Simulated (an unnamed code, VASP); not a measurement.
# Cross-check of Si54N71Cl (Cl_N) between VASP and the unnamed code

Wanted: the spread between two codes on one cell, functional and k mesh. The cell is taken from a series of runs on this material, whose earlier steps may have relaxed, scaled, displaced or heated it; both programs get it as it stands.

Method: plane waves, with VASP 6.6.1 beside it; PBEsol, in the unnamed code.

## Step 1: Set-up

The cell holds 126 atoms: 54 Si, 71 N and 1 Cl. Cell: a = 13.206 Å, b = 13.206 Å, c = 8.731 Å, α = 90.0°, β = 90.0°, γ = 120.0°. It derives from Si3N4 (Si3N4 (P6_3/m)). Nearest the centre at fractional (0.576, 0.453, 0.583): Si53 at 1.54 Å, Si32 at 1.65 Å, Si35 at 1.75 Å, Cl126 at 2.12 Å, N80 at 2.73 Å, N122 at 2.76 Å, N107 at 2.80 Å, N92 at 2.85 Å. The cell carries charge −1.

## Step 2: unnamed code: single point, PBEsol

The unnamed code runs on its PAW soft_1 files.

With cell and atoms fixed, the geometry can't cause a difference; cores, projectors, grids and the points listed under the comparison can.

input.yaml

```yaml
crystal:
  checkpoint: "../qm1_M1.relax.run"
  host: checkpoint
total_charge: -1
basis:
  ecutwfc: 420
  xc_grid: 2
hamiltonian:
  xc: pbesol
  pseudopotentials: { kind: paw, paw: { folder: soft_1 }, xc_functional: pbe }
kpoints:
  mp_grid: { grid: [2, 2, 2], shift: [0.5, 0.5, 0.5] }
magnetization:
  spin_polarized: true
  initial_magnetization: 1
  spin_locking: { lock_magnetization: hard }
scf:
  occupations: { method: fermi_dirac, width: 0.01 }
  max_iter: 60
output:
  forces: true
  eigenvalues: true
  charged_corrections:
    epsilon: [4.29, 4.29, 4.37]
    static_epsilon: [8.29, 8.29, 8.25]
    defect_position: [0.576408, 0.453208, 0.583333]
  eigenstates: { localisation: true }
  populations: true
  efg: {}
checkpoint:
  read: "../qm1_M1.relax.run"
  write: "../qm1_M1.point.run"
  compress: false
  write_wavefunctions: false
  write_every: 100000
```

On the command line:

```bash
$ dft run input.yaml --threads 4 --pin off --max-ram 15073MiB --backend cpu --events-out ev --progress --plain --runs-dir out
```

Numbers of over 12 decimals in the logs are rounded to 6 here.

Output:

```text
crystal.checkpoint: the structure is that of <dir>, a `relax` run, at its step 29: its result, under pbesol at a charge of -1 e; 126 atoms read, 0 with a starting moment; crystal.structure_sha256 for this input is
Engine: dft, x86_64-unknown-linux-gnu
Pseudopotentials: kind: paw
Pseudopotential: Si, paw, valence charge 4, recommended cutoff 420 eV (normal), soft_1/Si.paw
Pseudopotential: N, paw, valence charge 5, recommended cutoff 420 eV (normal), soft_1/N.paw
Pseudopotential: Cl, paw, valence charge 7, recommended cutoff 420 eV (normal), soft_1/Cl.paw
Functional definition: PBEsol
  exchange = pbesol_x
  correlation = pbesol_c
Crystal: 126 atoms, lattice volume = 1318.628 Å³
Basis set: ecut = 420 eV, 25805 PW (Γ), exchange–correlation on 180×180×120 points (8 copies of the dense FFT grid, shifted against one another)
Bands: 416, of which v1, the nominal top of the filled ones, is band 290 counted from 1 (289 counted from 0)
Symmetry: 1 space group operations
Space group: P1 (ITA 1), of the structure as read, at distance tolerance 1.1e-4 Å
Magnetic group: BNS 1.1 (UNI 1), of the structure as read, at distance tolerance 1.1e-4 Å
k-points: 4 of 8 (time reversal used)
Non-local potential: Si, projectors of the file, l = 0: 2, l = 1: 2, l = 2: 1
Non-local potential: N, projectors of the file, l = 0: 2, l = 1: 2, l = 2: 1
Non-local potential: Cl, projectors of the file, l = 0: 2, l = 1: 2, l = 2: 1
PAW form: soft (Blöchl's): semilocal exchange-correlation on the pseudo side does not see the compensation charge
PAW frozen core: Si, regenerated for the run's functional, and the local potential with it (the file was generated under x = pbe(κ = 0.804, μ = 0.219515), c = pbe(β = 0.066725))
PAW frozen core: N, regenerated for the run's functional, and the local potential with it (the file was generated under x = pbe(κ = 0.804, μ = 0.219515), c = pbe(β = 0.066725))
PAW frozen core: Cl, regenerated for the run's functional, and the local potential with it (the file was generated under x = pbe(κ = 0.804, μ = 0.219515), c = pbe(β = 0.066725))
PAW one-centre angular grid: Si, 110 points (default); XC on 64 Gauss nodes
PAW one-centre angular grid: N, 110 points (default); XC on 64 Gauss nodes
PAW one-centre angular grid: Cl, 110 points (default); XC on 64 Gauss nodes
Initial density: read from a saved state, or passed on in memory by an earlier SCF of this step, an earlier step, the calling program or the single point that the run made first
Stability of the state it starts from, as read at its close in the collinear treatment: not read negative (Ritz values of 1 − χ₀K, real part plus size of imaginary part, from 0.96 to 1.2, by its mixing steps under no symmetry); read among states of the locked total moment alone; its run was given moments
Starting moments: Σ|m| = 1 μB on 126 of 126 sites; this step starts from the density that it was given
Initial wavefunctions: pseudopotential atomic-orbital guess — the wavefunctions supplied were not used: k-point sampling differs
Functional: x = pbesol(κ = 0.804, μ = 0.123457), c = pbesol(β = 0.046)
iter 1 solved again at ethr=1.19e-7 eV; its pass at ethr=3.10e-3 eV (dr2=6.91e-4 eV) is discarded
SCF iter   1: F=—  HF=-61630.847979 eV  |F-HF|=—  |Δ(HF+E_count)|=         —  Δρ=1.96e-5 (↑1.96e-5 ↓1.95e-5)  dr2=1.27e-5  dr2_m=6.36e-7  M=1.000 μB ∫|m|=1.063 μB  β_m=0.30  ethr=1.19e-7  ⟨swp⟩=7.2  Hψ=29746  notcnv=0
preconditioner: auto → Resta (q_TF=auto, 2.379 Å⁻¹)  ε∞=4.1  [insulator: Δε(μ)=1.305 eV  Ē_g=14.070 eV  σ=0.010 eV  W_gap=1.00  n_scr=282 (ndim 8)  ℏωp=24.6 eV  f_vac=0.029  D(μ)=0.00/eV (n_scr^D=0)  ε∞_Penn≈4.1]
spin=Collinear: Resta preconditioning applied to the charge; magnetization (m = ρ↑ − ρ↓) channel mixes plain (no charge-response kernel on spin).
SCF iter   2: F=—  HF=-61630.847486 eV  |F-HF|=—  |Δ(HF+E_count)|=   4.93e-4  Δρ=1.34e-5 (↑1.34e-5 ↓1.34e-5)  dr2=5.41e-6  dr2_m=3.59e-7  M=1.000 μB ∫|m|=1.063 μB  β_m=0.57  ethr=2.19e-9  ⟨swp⟩=2.0  Hψ=3828  notcnv=0
SCF iter   3: F=—  HF=-61630.847486 eV  |F-HF|=—  |Δ(HF+E_count)|=   1.65e-7  Δρ=2.55e-6 (↑2.55e-6 ↓2.53e-6)  dr2=2.20e-7  dr2_m=2.53e-8  M=1.000 μB ∫|m|=1.063 μB  β_m=0.62  ethr=9.34e-10  ⟨swp⟩=3.0  Hψ=6008  notcnv=0
SCF iter   4: F=—  HF=-61630.847486 eV  |F-HF|=—  |Δ(HF+E_count)|=   5.18e-8  Δρ=8.10e-7 (↑7.93e-7 ↓8.10e-7)  dr2=3.33e-8  dr2_m=2.10e-9  M=1.000 μB ∫|m|=1.063 μB  β_m=0.80  ethr=1.73e-11  ⟨swp⟩=10.6  Hψ=12730  notcnv=0
SCF iter   5: F=-61630.847486 eV  HF=-61630.847486 eV  |F-HF|=2.60e-9  |Δ(HF+E_count)|=   2.06e-8  Δρ=2.36e-7 (↑2.36e-7 ↓2.29e-7)  dr2=3.95e-9  dr2_m=2.43e-11  M=1.000 μB ∫|m|=1.063 μB  ethr=5.75e-12  ⟨swp⟩=3.0  Hψ=7293  notcnv=0
SCF 1 converged in 5 iterations: F = -61630.847486 eV  dr2 = 3.95e-9
[...]
k-point 3 ↓: bands = [... 286 lower, 8.0899, 8.1796, 8.3337, 10.5086, 11.3230, 12.7336, 12.8050, 12.8579, ... 122 higher]
--- Löwdin populations: 126 sites ---
  site symbol       q [e]    m [muB]
     0     Si      2.6463     0.0002
     1     Si      2.6491     0.0001
     2     Si      2.6526    -0.0000
     3     Si      2.6494     0.0001
     4     Si      2.6492     0.0001
     5     Si      2.6531     0.0002
     6     Si      2.6505     0.0001
     7     Si      2.6525     0.0004
     8     Si      2.6506     0.0005
     9     Si      2.6488    -0.0001
    10     Si      2.6495     0.0002
    11     Si      2.6516     0.0072
    12     Si      2.6478     0.0006
    13     Si      2.6594    -0.0003
    14     Si      2.6488     0.0000
    15     Si      2.6487     0.0000
    16     Si      2.6626     0.0146
    17     Si      2.6515     0.0000
    18      N      5.9166     0.0042
    19      N      5.9138     0.0005
    20      N      5.9132     0.0000
    21      N      5.9116     0.0001
    22      N      5.9121     0.0000
    23      N      5.9097     0.0007
[...]
118      N      5.9056     0.0005
   119      N      5.9027     0.0010
   120      N      5.9044     0.0000
   121      N      5.9040     0.0001
   122      N      5.8729     0.0048
   123      N      5.9050     0.0001
   124      N      5.8911     0.0436
   125      N      5.9037     0.0001
  spilling = 0.014158 (of n_electrons = 579.000000)
```

Wall time 4.6 min (4 threads of Intel Xeon Platinum 8124M at 3.00GHz (Skylake/Cascade Lake), shared host); peak memory 9.9 GiB.

## Step 3: VASP: single point, PBEsol

The same cell, functional, mesh and smearing now go to VASP, with its own data sets.

Lines of VASP's logs that name or quote its potential files are left out.

INCAR

```
SYSTEM = Si54N71Cl
PREC = Accurate
ENCUT = 520
EDIFF = 1E-06
NELM = 200
ISMEAR = -1
SIGMA = 0.01
LREAL = Auto
ALGO = Normal
GGA = PS
NELECT = 579
NBANDS = 384
ISPIN = 2
MAGMOM = 0 0 -0 0 0 0 0 0 0 -0 0 0 0 0 0 0 0.01 0 0 0 -0 0 0 -0 -0 -0 0 0 0 0 0 0.04 0 0 0.08 0 0 0 0 0 0 0 0 0 -0 0 0 0 0 0 0 0 0.02 0 0 0 0 0 0 0 -0 0 0 0 -0 0 0 -0 0 0 0 0 0 0 0 0 0.02 0 0 0.02 0 -0 -0 0.04 0 0 0 0 -0 0 0 0 0 -0 0 0 0 0 0.02 0 0 0 -0 0 0 0 -0 0 0 -0 -0 0 0 0 0.03 -0 0 0 0 0 0 0 0 0.03 0 0.02
LORBIT = 11
LWAVE = .FALSE.
LCHARG = .FALSE.
ISIF = 2
ISYM = 0
NUPDOWN = 1
LASPH = .TRUE.
GGA_COMPAT = .FALSE.
KPAR = 4
```

POSCAR

```
Si54N71Cl
1.0
   11.4366858822      6.6029736727      0.0000000000
  -11.4366858822      6.6029736727      0.0000000000
    0.0000000000      0.0000000000      8.7307673276
Si N Cl
54 71 1
Direct
    0.0194330069      0.8079744437      0.2489678681
    0.3527763587      0.4746741807      0.2508933662
[... 9 atom lines left out ...]
    0.8625160573      0.5502445697      0.2470786087
[... 1 atom line left out ...]
    0.4529589280      0.3152415746      0.2581692740
[... 2 atom lines left out ...]
    0.6461016151      0.5261925758      0.0845498395
[... 2 atom lines left out ...]
    0.3527305715      0.4738187170      0.5843760685
    0.6835013810      0.1402041026      0.5847771474
[... 1 atom line left out ...]
    0.5460351410      0.6885581159      0.4163743677
[... 2 atom lines left out ...]
    0.4694607134      0.1207567285      0.4217056016
    0.8073885635      0.7899415687      0.4148340432
    0.1970078752      0.2160041369      0.5839579226
[... 1 atom line left out ...]
    0.8586512831      0.5480291019      0.5818064448
[... 1 atom line left out ...]
    0.4641542185      0.3198475698      0.5988648210
[... 2 atom lines left out ...]
    0.6533231550      0.5332695649      0.4222993214
[... 2 atom lines left out ...]
    0.3523208798      0.4736097208      0.9177901942
[... 2 atom lines left out ...]
    0.5445771551      0.6872424729      0.7495887679
    0.8799989686      0.3545469623      0.7492473109
[... 1 atom line left out ...]
    0.4685435593      0.1154377796      0.7549211559
    0.8020486657      0.7827982665      0.7484192139
[... 2 atom lines left out ...]
    0.8557292471      0.5470821238      0.9123189790
[... 1 atom line left out ...]
    0.4524559835      0.3133767478      0.9220979201
[... 2 atom lines left out ...]
    0.6327039174      0.5161904404      0.7343937179
[... 2 atom lines left out ...]
    0.3326795048      0.3352493544      0.2512051918
[... 3 atom lines left out ...]
    0.6655860375      0.6668000983      0.0825611716
[... 7 atom lines left out ...]
    0.4547425344      0.2437597012      0.0904699109
[... 6 atom lines left out ...]
    0.7865733874      0.5453762279      0.0823139586
[... 1 atom line left out ...]
    0.5780305742      0.4540523818      0.2556765644
[... 1 atom line left out ...]
    0.9998343125      0.6682850674      0.5843434474
    0.3377691239      0.3365576669      0.5866980228
[... 3 atom lines left out ...]
    0.6673672965      0.6720607289      0.4103259516
    0.2130983529      0.4570424270      0.5832203324
    0.5374658606      0.1088469578      0.5873925474
    0.8791875147      0.7918880201      0.5825063060
[... 1 atom line left out ...]
    0.4241130861      0.5482580130      0.4179313389
[... 2 atom lines left out ...]
    0.4418963992      0.2379322097      0.4235800534
[... 1 atom line left out ...]
    0.2068255838      0.0896061488      0.5844575014
    0.5415930383      0.7583356300      0.5831675564
    0.8885086324      0.4314432876      0.5830459660
[... 2 atom lines left out ...]
    0.7975869646      0.5613763811      0.4113085843
[... 3 atom lines left out ...]
    0.3324796341      0.3340290014      0.9198499707
[... 3 atom lines left out ...]
    0.6611445093      0.6629450210      0.7462280692
[... 4 atom lines left out ...]
    0.4218265905      0.5481070862      0.7510045207
[... 2 atom lines left out ...]
    0.4448635020      0.2331549406      0.7608374610
[... 6 atom lines left out ...]
    0.7834088423      0.5487292320      0.7464692880
[... 1 atom line left out ...]
    0.5757315081      0.4516341971      0.9190179214
[... 1 atom line left out ...]
    0.6534605014      0.3467268650      0.5615643332
```

KPOINTS

```
Points of the shifted mesh
8
Reciprocal
 0.2500000000  0.2500000000  0.2500000000 1
 0.2500000000  0.2500000000  0.7500000000 1
 0.2500000000  0.7500000000  0.2500000000 1
 0.2500000000  0.7500000000  0.7500000000 1
 0.7500000000  0.2500000000  0.2500000000 1
 0.7500000000  0.2500000000  0.7500000000 1
 0.7500000000  0.7500000000  0.2500000000 1
 0.7500000000  0.7500000000  0.7500000000 1
```

The projector-augmented-wave data sets are Si, N and Cl (PBE family, release 64).

On the command line:

```bash
$ mpirun -np 16 vasp_std
```

Output:

```text
[banner, memory and clock lines left out]
running   16 mpi-ranks, on    1 nodes
[...]
|                                                                             |
|           W    W    AA    RRRRR   N    N  II  N    N   GGGG   !!!           |
|           W    W   A  A   R    R  NN   N  II  NN   N  G    G  !!!           |
|           W    W  A    A  R    R  N N  N  II  N N  N  G       !!!           |
|           W WW W  AAAAAA  RRRRR   N  N N  II  N  N N  G  GGG   !            |
|           WW  WW  A    A  R   R   N   NN  II  N   NN  G    G                |
|           W    W  A    A  R    R  N    N  II  N    N   GGGG   !!!           |
|                                                                             |
|     For optimal performance we recommend to set                             |
|       NCORE = 2 up to number-of-cores-per-socket                            |
|     NCORE specifies how many cores store one orbital (NPAR=cpu/NCORE).      |
|     This setting can greatly improve the performance of VASP for DFT.       |
[...]
DAV:   5    -0.120345646509E+04   -0.14782E+00   -0.14756E+00 15032   0.194E+00BRMIX: very serious problems
 the old and the new charge density differ
 old charge density:   578.00000 new  579.00000
BRMIX: very serious problems
 the old and the new charge density differ
 old charge density:   578.00000 new  579.00000
BRMIX: very serious problems
 the old and the new charge density differ
 old charge density:   578.00000 new  579.00000
BRMIX: very serious problems
 the old and the new charge density differ
 old charge density:   578.00000 new  579.00000
    0.862E+01
DAV:   6    -0.106539000619E+04    0.13807E+03   -0.51993E+02 14304   0.312E+01    0.395E+01
DAV:   7    -0.106359152462E+04    0.17985E+01   -0.26309E+01 15248   0.727E+00    0.187E+01
DAV:   8    -0.106268056670E+04    0.91096E+00   -0.17428E+00 14616   0.225E+00    0.684E+00
DAV:   9    -0.106254348576E+04    0.13708E+00   -0.29123E-01 14952   0.997E-01    0.182E+00
[...]
DAV:  17    -0.106256000004E+04   -0.11142E-04   -0.11157E-05 14024   0.497E-03    0.354E-03
DAV:  18    -0.106256000149E+04   -0.14549E-05   -0.16903E-06 10176   0.230E-03    0.178E-03
DAV:  19    -0.106256000173E+04   -0.23392E-06   -0.58188E-07  9832   0.123E-03
   1 F= -.10625600E+04 E0= -.10625600E+04  d E =-.288000E-11  mag=     1.0000
```

Hardware: 16 MPI ranks of Intel Xeon Platinum 8124M at 3.00GHz (Skylake/Cascade Lake), shared host.

OUTCAR, selected parts (step 3):

```text
 magnetization (x)
# of ion       s       p       d       tot
------------------------------------------
    1        0.000   0.000   0.000   0.000
    2        0.000  -0.000   0.000  -0.000
    3       -0.000  -0.000   0.000  -0.000
    4        0.000   0.000   0.000   0.000
    5        0.000   0.000   0.000   0.000
    6        0.000   0.000   0.000   0.000
[...]
124        0.007   0.021   0.000   0.028
  125        0.000   0.000   0.000   0.000
  126        0.000   0.018   0.000   0.018
--------------------------------------------------
tot          0.138   0.359   0.000   0.497
```

The cell is charged against a uniform background.

The run ends at a pressure of 1.72 GPa, with forces up to 0.035 eV/Å.

## Step 4: Comparison

Known differences besides the potentials themselves: VASP starts from the moments at which the unnamed code ended; the cutoff is 420 eV in the unnamed code and 520 eV in VASP (PREC = Accurate, projectors in real space); the unnamed code makes its cores anew for this functional, VASP keeps those of its PBE data sets; site moments are counted in spheres of each program's own size. Total energies have different zeros and are not compared.

The two programs side by side:

| quantity | unnamed code | VASP | difference |
| --- | --- | --- | --- |
| total moment, fixed by the input (μB) | 1.00 | 1.00 | 0.00 |
| moment on Si35 (μB) | 0.08 | 0.17 | -0.10 |
| moment on Si32 (μB) | 0.04 | 0.08 | -0.04 |

The largest component of a force difference here is 15 meV/Å. The cell carries a charge of -1 e against a uniform background, so its pressure also hangs on how the neutralising background is counted, and in a defect's cell a gap may be the spacing between its levels. The two runs ended with unlike total or site moments, perhaps in different magnetic states; the other differences may follow from that, so they don't measure the programs' precision.

## Step 5: Outcome

```
difference in moment on Si35 (single point, PBEsol) : -0.097 μB
```

**Reading.** The difference in moment on Si35 is -0.097 μB (single point, PBEsol). The runs of the single point, PBEsol pair ended with unlike moments, so it says little about numerical agreement. What causes the difference of the single point, PBEsol pair stays open here. How closely two codes agree says nothing of how well the functional describes the real material.

[Lines on the potential files, build, host, timing and source positions are cut from VASP's logs without a mark.]

[Logs are printed without paths, hosts, clocks, repeated set-up lines and the standing remarks that a program may print on its own settings, such as how far it seeks lower states.]

[Hosts, paths, dates, database ids (printed as entryN), source tags and the programs' standing remarks are cut or masked in the printed files.]

[VASP runs that did not converge can be left out without a line of their own.]
